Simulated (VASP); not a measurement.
# CdAu (Pm-3m) in VASP: further runs, part 2 of 2

VASP 6.6.1.

**5. Relaxation of cell and atoms, PBEsol, target pressure 10 GPa, at which the enthalpy is minimised**

This run uses another cell than the first one, of 18.30 Å³/atom.

File INCAR:

```
ALGO = Normal ; EDIFF = 1E-7
EDIFFG = -0.01 ; ENCUT = 600
GGA = PS ; IBRION = 2
ISIF = 3 ; ISMEAR = -1
LASPH = True ; LCHARG = False
LREAL = False ; LWAVE = False
NELM = 60 ; NSW = 80
PREC = Accurate ; PSTRESS = 100.0
SIGMA = 0.05
```

File KPOINTS:

```
k-points
0
Gamma
  10 10 10
```

File POSCAR:

```
CdAu
1.0
    3.3200000000      0.0000000000      0.0000000000
    0.0000000000      3.3200000000      0.0000000000
    0.0000000000      0.0000000000      3.3200000000
Cd Au
1 1
Direct
    0.5000000000      0.5000000000      0.5000000000
    0.0000000000      0.0000000000      0.0000000000
```

The run is started by

```bash
$ cat potpaw_PBE.64/Cd/POTCAR potpaw_PBE.64/Au/POTCAR > POTCAR
$ mpirun -np 1 vasp_std > vasp.out
```

It took 38 s on 1 thread of Intel Xeon 6975P-C (Granite Rapids), shared host; peak memory 0.19 GiB.

It converged, with:

| Item | Value |
| --- | --- |
| Free energy | -5.3995 eV |
| Relaxed volume | 17.10 Å³/atom |
| Relaxed cell | a = 3.246 Å, b = 3.246 Å, c = 3.246 Å, α = 90.00°, β = 90.00°, γ = 90.00° |
| Space group after relaxing (to 0.1 Å) | Pm-3m (No. 221) |
| Energy change on relaxing (the run minimises the enthalpy) | +35.3 meV/atom |
| Ionic steps | 4 |
| Pressure after relaxing | 9.9 GPa |
| Band gap on the k mesh | zero (an odd number of electrons rules out a gap without spin polarisation) |

Step by step:
| step | energy change (eV) | largest force (eV/Å) | pressure (GPa) | volume (Å³) |
| --- | --- | --- | --- | --- |
| 1 | 0.0000 | 0.0000 | 0.16 | 36.59 |
| 2 | 0.4718 | 0.0000 | 32.03 | 30.96 |
| 3 | 0.0675 | 0.0000 | 9.70 | 34.24 |
| 4 | 0.0705 | 0.0000 | 9.94 | 34.19 |

Final structure:
```
Cd Au
1.0
     3.24566    0.00000    0.00000
     0.00000    3.24566    0.00000
     0.00000    0.00000    3.24566
Cd Au
1 1
Direct
  0.50000 0.50000 0.50000
  0.00000 0.00000 0.00000
```

Levels at points of the mesh, in eV from the Fermi level:
| k point | band 10 | band 11 | band 12 | band 13 | band 14 | band 15 |
| --- | --- | --- | --- | --- | --- | --- |
| (0.00, 0.00, 0.00) | -3.78 | -3.78 | 4.89 | 4.89 | 4.89 | 9.07 |
| (0.50, 0.00, 0.00) | -4.94 | -4.08 | -2.71 | 11.06 | 11.06 | 11.38 |
| (0.50, 0.50, 0.00) | -3.37 | -2.00 | -2.00 | 0.69 | 2.85 | 11.48 |
| (0.50, 0.50, 0.50) | -3.32 | 2.23 | 2.50 | 4.05 | 4.05 | 4.05 |

Caveat: the cell is relaxed towards a set pressure, so the run minimises the enthalpy, not the energy; the PAW data sets were made with another functional, which shifts forces and pressure a little; spin-orbit coupling is left out, which moves the levels of the heavy elements.

**6. Relaxation of cell and atoms, PBEsol, target pressure 20 GPa, at which the enthalpy is minimised**

This run uses another cell than the first one, of 18.30 Å³/atom.

File INCAR:

```
PREC = Accurate
ENCUT = 600
EDIFF = 1E-6
ISMEAR = -1
SIGMA = 0.05
LREAL = F
LASPH = T
NELM = 80
ALGO = Normal
ISIF = 3
LWAVE = F
LCHARG = F
GGA = PS
IBRION = 2
NSW = 80
EDIFFG = -0.01
PSTRESS = 200.0
```

File KPOINTS:

```
Automatic mesh
0
Gamma
  10 10 10
```

POSCAR is that of step 5.

Potentials or basis: VASP PAW PBE potentials, release 64 (Cd, Au).

The run is started by

```bash
$ cat potpaw_PBE.64/Cd/POTCAR potpaw_PBE.64/Au/POTCAR > POTCAR
$ mpirun -np 1 vasp_std > vasp.out
```

Run time: 43 s. Hardware: 1 thread of Intel Xeon 6975P-C (Granite Rapids), shared host; peak memory 0.2 GiB.

Results (log left out):

* Free energy: -5.2420 eV
* Relaxed volume: 16.24 Å³/atom
* Relaxed cell: a = 3.191 Å, b = 3.191 Å, c = 3.191 Å, α = 90.00°, β = 90.00°, γ = 90.00°
* Space group after relaxing (to 0.1 Å): Pm-3m (No. 221)
* Energy change on relaxing (the run minimises the enthalpy): +114.0 meV/atom
* Ionic steps: 5
* Pressure after relaxing: 20.0 GPa
* Band gap on the k mesh: zero (an odd number of electrons rules out a gap without spin polarisation)

Step by step:
```csv
step,energy change (eV),largest force (eV/Å),pressure (GPa),volume (Å³)
1,0.0000,0.0000,0.16,36.59
2,2.5232,0.0000,109.03,25.86
3,0.1951,0.0000,18.23,32.75
4,0.2165,0.0000,19.39,32.57
5,0.2280,0.0000,20.03,32.48
```

Final structure:
```cif
data_structure
_symmetry_space_group_name_H-M 'P 1'
_symmetry_Int_Tables_number 1
_cell_length_a 3.1905
_cell_length_b 3.1905
_cell_length_c 3.1905
_cell_angle_alpha 90.000
_cell_angle_beta 90.000
_cell_angle_gamma 90.000
_cell_volume 32.48
loop_
_atom_site_label
_atom_site_type_symbol
_atom_site_fract_x
_atom_site_fract_y
_atom_site_fract_z
_atom_site_occupancy
Cd1 Cd 0.50000 0.50000 0.50000 1
Au1 Au 0.00000 0.00000 0.00000 1
```

Levels at points of the mesh, in eV from the Fermi level:
| k point | band 8 | band 9 | band 10 | band 11 | band 12 | band 13 | band 14 | band 15 |
| --- | --- | --- | --- | --- | --- | --- | --- | --- |
| (0.00, 0.00, 0.00) | -5.50 | -3.92 | -3.92 | -3.92 | 4.92 | 4.92 | 4.92 | 9.69 |
| (0.50, 0.00, 0.00) | -5.34 | -5.22 | -5.22 | -4.27 | -2.79 | 11.40 | 11.40 | 11.55 |
| (0.50, 0.50, 0.00) | -4.07 | -4.07 | -3.50 | -2.26 | -2.26 | 0.85 | 3.14 | 11.74 |
| (0.50, 0.50, 0.50) | -6.64 | -3.44 | -3.44 | 2.41 | 2.66 | 4.13 | 4.13 | 4.13 |

Caveat: the cell is relaxed towards a set pressure, so the run minimises the enthalpy, not the energy; the PAW data sets were made with another functional, which shifts forces and pressure a little; spin-orbit coupling is left out, which moves the levels of the heavy elements.

**7. The runs side by side**

| task | cell | cutoff (eV) | gap on the mesh (eV) | pressure (GPa) |
| --- | --- | --- | --- | --- |
| single point | a = 3.317 Å, 2 atoms | 520 | none | 0.5 |
| relaxation of cell and atoms | relaxed from a = 3.320 Å, 2 atoms | 600 | none | 0.0 |
| relaxation of cell and atoms | relaxed to 5 GPa from a = 3.320 Å, 2 atoms | 600 | none | 4.9 |
| relaxation of cell and atoms | relaxed to 10 GPa from a = 3.320 Å, 2 atoms | 600 | none | 9.9 |
| relaxation of cell and atoms | relaxed to 20 GPa from a = 3.320 Å, 2 atoms | 600 | none | 20.0 |

Alike in all rows: level PBEsol; potentials or basis VASP PAW PBE potentials, release 64 (Cd, Au); no spin polarisation; k mesh 10 × 10 × 10; smearing fermi-dirac 0.05 eV.

Caveats: the PAW data sets were made with another functional, which shifts forces and pressure a little; spin-orbit coupling is left out, which moves the levels of the heavy elements; the cell is relaxed towards a set pressure, so the run minimises the enthalpy, not the energy (at least some runs).

Total energies depend on the potentials used, so only differences within one code and one set of settings carry meaning.
